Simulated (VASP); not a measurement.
# Vibrations of GeSe at several levels of theory

Aim: the vibrations of GeSe at the zone centre, at several levels of theory. The starting structure is a measured crystal structure from the Crystallography Open Database.

Calculated with VASP 6.6.1; Kohn-Sham DFT with plane waves and PAW; LDA, PBEsol, PBE and PBEsol + D3(BJ).

### Step 1. Starting point

Symmetry: Pnma, No. 62, orthorhombic system. Conventional cell: a = 10.820 Å, b = 3.850 Å, c = 4.400 Å, α = 90.00°, β = 90.00°, γ = 90.00°. Se has 3 Ge at 2.57 to 2.59 Å nearest. Ge has 3 Se at 2.57 to 2.59 Å nearest. Farther neighbours and most contacts between anions are not listed.

### Step 2. Modes with LDA

LDA, the lowest rung, knows the local density alone. The cell comes from a relaxation at this level, not shown (171.61 Å³).

Contents of INCAR:

```
SYSTEM = GeSe
PREC = Accurate
ENCUT = 450
EDIFF = 1E-08
NELM = 100
ISMEAR = 0
SIGMA = 0.03
LREAL = .FALSE.
ALGO = Normal
GGA = CA
NBANDS = 49
LORBIT = 11
LWAVE = .FALSE.
LCHARG = .FALSE.
KPAR = 8
IBRION = 6
NFREE = 2
POTIM = 0.015
NSW = 1
ISIF = 2
```

Contents of POSCAR:

```
GeSe
1.0
   10.6807626132      0.0000000000      0.0000000000
    0.0000000000      3.8395937186      0.0000000000
    0.0000000000      0.0000000000      4.1846565932
Se Ge
4 4
Direct
    0.3568728318      0.2500000000      0.0082879526
    0.6431271682      0.7500000000      0.9917120474
    0.1431271682      0.7500000000      0.5082879526
    0.8568728318      0.2500000000      0.4917120474
    0.6208639694      0.2500000000      0.3968088106
    0.3791360306      0.7500000000      0.6031911894
    0.8791360306      0.7500000000      0.8968088106
    0.1208639694      0.2500000000      0.1031911894
```

Contents of KPOINTS:

```
Automatic mesh
0
Gamma
2 6 6
0 0 0
```

Potentials, in the order of the species: Se and Ge_d (LDA family, release 64).

The run is started by

```console
mpirun -np 8 vasp_std
```

The log of the run:

```text
[banner, memory and clock lines left out]
running    8 mpi-ranks, on    1 nodes
 distrk:  each k-point on    1 cores,    8 groups
 distr:  one band on    1 cores,    1 groups

 POSCAR found type information on POSCAR SeGe
 POSCAR found :  2 types and       8 ions
|                                                                             |
|           W    W    AA    RRRRR   N    N  II  N    N   GGGG   !!!           |
|           W    W   A  A   R    R  NN   N  II  NN   N  G    G  !!!           |
|           W    W  A    A  R    R  N N  N  II  N N  N  G       !!!           |
|           W WW W  AAAAAA  RRRRR   N  N N  II  N  N N  G  GGG   !            |
|           WW  WW  A    A  R   R   N   NN  II  N   NN  G    G                |
|           W    W  A    A  R    R  N    N  II  N    N   GGGG   !!!           |
|                                                                             |
|     For optimal performance we recommend to set                             |
|       NCORE = 2 up to number-of-cores-per-socket                            |
|     NCORE specifies how many cores store one orbital (NPAR=cpu/NCORE).      |
|     This setting can greatly improve the performance of VASP for DFT.       |
|     The default, NCORE=1 might be grossly inefficient on modern             |
|     multi-core architectures or massively parallel machines. Do your        |
|     Unfortunately you need to use the default for GW and RPA                |
|     calculations (for HF NCORE is supported but not extensively tested      |
|     yet).                                                                   |
|                                                                             |

 LDA part: xc-table for (Slater(with rela. corr.)+CA(PZ))
 , standard interpolation
 POSCAR, INCAR and KPOINTS ok, starting setup
 FFT: planning ... GRIDC
 FFT: planning ... GRID_SOFT
 FFT: planning ... GRID
 WAVECAR not read
 entering main loop
       N       E                     dE             d eps       ncg     rms          rms(c)
DAV:   1     0.859333625740E+03    0.85933E+03   -0.33648E+04  3963   0.324E+03
DAV:   2     0.130908501598E+03   -0.72843E+03   -0.69892E+03  3136   0.902E+02
DAV:   3    -0.269631787122E+02   -0.15787E+03   -0.15116E+03  3614   0.217E+02
DAV:   4    -0.391505701095E+02   -0.12187E+02   -0.11940E+02  3754   0.663E+01
DAV:   5    -0.395266871458E+02   -0.37612E+00   -0.37462E+00  3668   0.120E+01    0.742E+00
DAV:   6    -0.391766007773E+02    0.35009E+00   -0.57106E-01  4362   0.429E+00    0.456E+00
DAV:   7    -0.391327076426E+02    0.43893E-01   -0.27341E-01  3992   0.199E+00    0.843E-01
DAV:   8    -0.391267248279E+02    0.59828E-02   -0.32326E-02  4135   0.131E+00    0.230E-01
DAV:   9    -0.391267327543E+02   -0.79263E-05   -0.35550E-03  3589   0.344E-01    0.847E-02
DAV:  10    -0.391267451933E+02   -0.12439E-04   -0.25384E-04  3861   0.851E-02    0.341E-02
DAV:  11    -0.391267465113E+02   -0.13180E-05   -0.29400E-05  4250   0.397E-02    0.836E-03
DAV:  12    -0.391267443431E+02    0.21682E-05   -0.76503E-06  4077   0.150E-02    0.359E-03
DAV:  13    -0.391267444157E+02   -0.72569E-07   -0.86287E-07  3457   0.480E-03    0.914E-04
DAV:  14    -0.391267444082E+02    0.74670E-08   -0.73908E-08  3108   0.122E-03
   1 F= -.39126744E+02 E0= -.39126744E+02  d E =-.836629E-11
[... from here on, the cycles between the ionic steps are left out ...]
   2 F= -.39126135E+02 E0= -.39126135E+02  d E =-.212457E-10
   3 F= -.39126065E+02 E0= -.39126065E+02  d E =-.694172E-11
   4 F= -.39126267E+02 E0= -.39126267E+02  d E =-.947533E-11
   5 F= -.39126267E+02 E0= -.39126267E+02  d E =-.897985E-11
   6 F= -.39126112E+02 E0= -.39126112E+02  d E =-.175241E-10
   7 F= -.39126097E+02 E0= -.39126097E+02  d E =-.479834E-11
   8 F= -.39126164E+02 E0= -.39126164E+02  d E =-.996200E-11
   9 F= -.39126193E+02 E0= -.39126193E+02  d E =-.227952E-10
  10 F= -.39126416E+02 E0= -.39126416E+02  d E =-.811325E-11
  11 F= -.39126416E+02 E0= -.39126416E+02  d E =-.958053E-11
  12 F= -.39126212E+02 E0= -.39126212E+02  d E =-.183629E-10
 Finite differences progress:
  Degree of freedom:   6/  6
  Displacement:        1/  2
  Total:              11/ 12
 bond charge predicted
       N       E                     dE             d eps       ncg     rms          rms(c)
DAV:   1    -0.391212927262E+02    0.49197E-02   -0.40338E+00  3603   0.839E+00    0.160E-01
DAV:   2    -0.391260576182E+02   -0.47649E-02   -0.50027E-02  3647   0.108E+00    0.576E-02
DAV:   3    -0.391261801449E+02   -0.12253E-03   -0.18602E-03  4548   0.374E-01    0.299E-02
DAV:   4    -0.391261911083E+02   -0.10963E-04   -0.20859E-04  3880   0.160E-01    0.121E-02
DAV:   5    -0.391261950977E+02   -0.39894E-05   -0.47608E-05  3609   0.530E-02    0.462E-03
DAV:   6    -0.391261953515E+02   -0.25387E-06   -0.39598E-06  4134   0.212E-02    0.251E-03
DAV:   7    -0.391261955059E+02   -0.15434E-06   -0.21536E-06  3652   0.107E-02    0.713E-04
DAV:   8    -0.391261954929E+02    0.12995E-07   -0.66092E-08  3598   0.843E-03    0.377E-04
DAV:   9    -0.391261954904E+02    0.25047E-08   -0.20215E-08  2770   0.516E-03
  13 F= -.39126195E+02 E0= -.39126195E+02  d E =-.990431E-11
 Finite differences progress:
  Degree of freedom:   6/  6
  Displacement:        2/  2
  Total:              12/ 12
```

Run time: 5.4 min. Hardware: 8 MPI ranks of AMD EPYC 7R43, shared host; peak memory 3.8 GiB; 43 min of CPU time.

Lines that name or quote the potential files are left out of all logs, and their timing lines are given in words.

(Continued in part 2 of 3.)

[Lines on the potential files, build, host, timing and source positions are cut from VASP's logs without a mark.]

[Logs are printed without paths, hosts, clocks, repeated set-up lines and the standing remarks that a program may print on its own settings, such as how far it seeks lower states.]

[Hosts, paths, dates, database ids (printed as entryN), source tags and the programs' standing remarks are cut or masked in the printed files.]
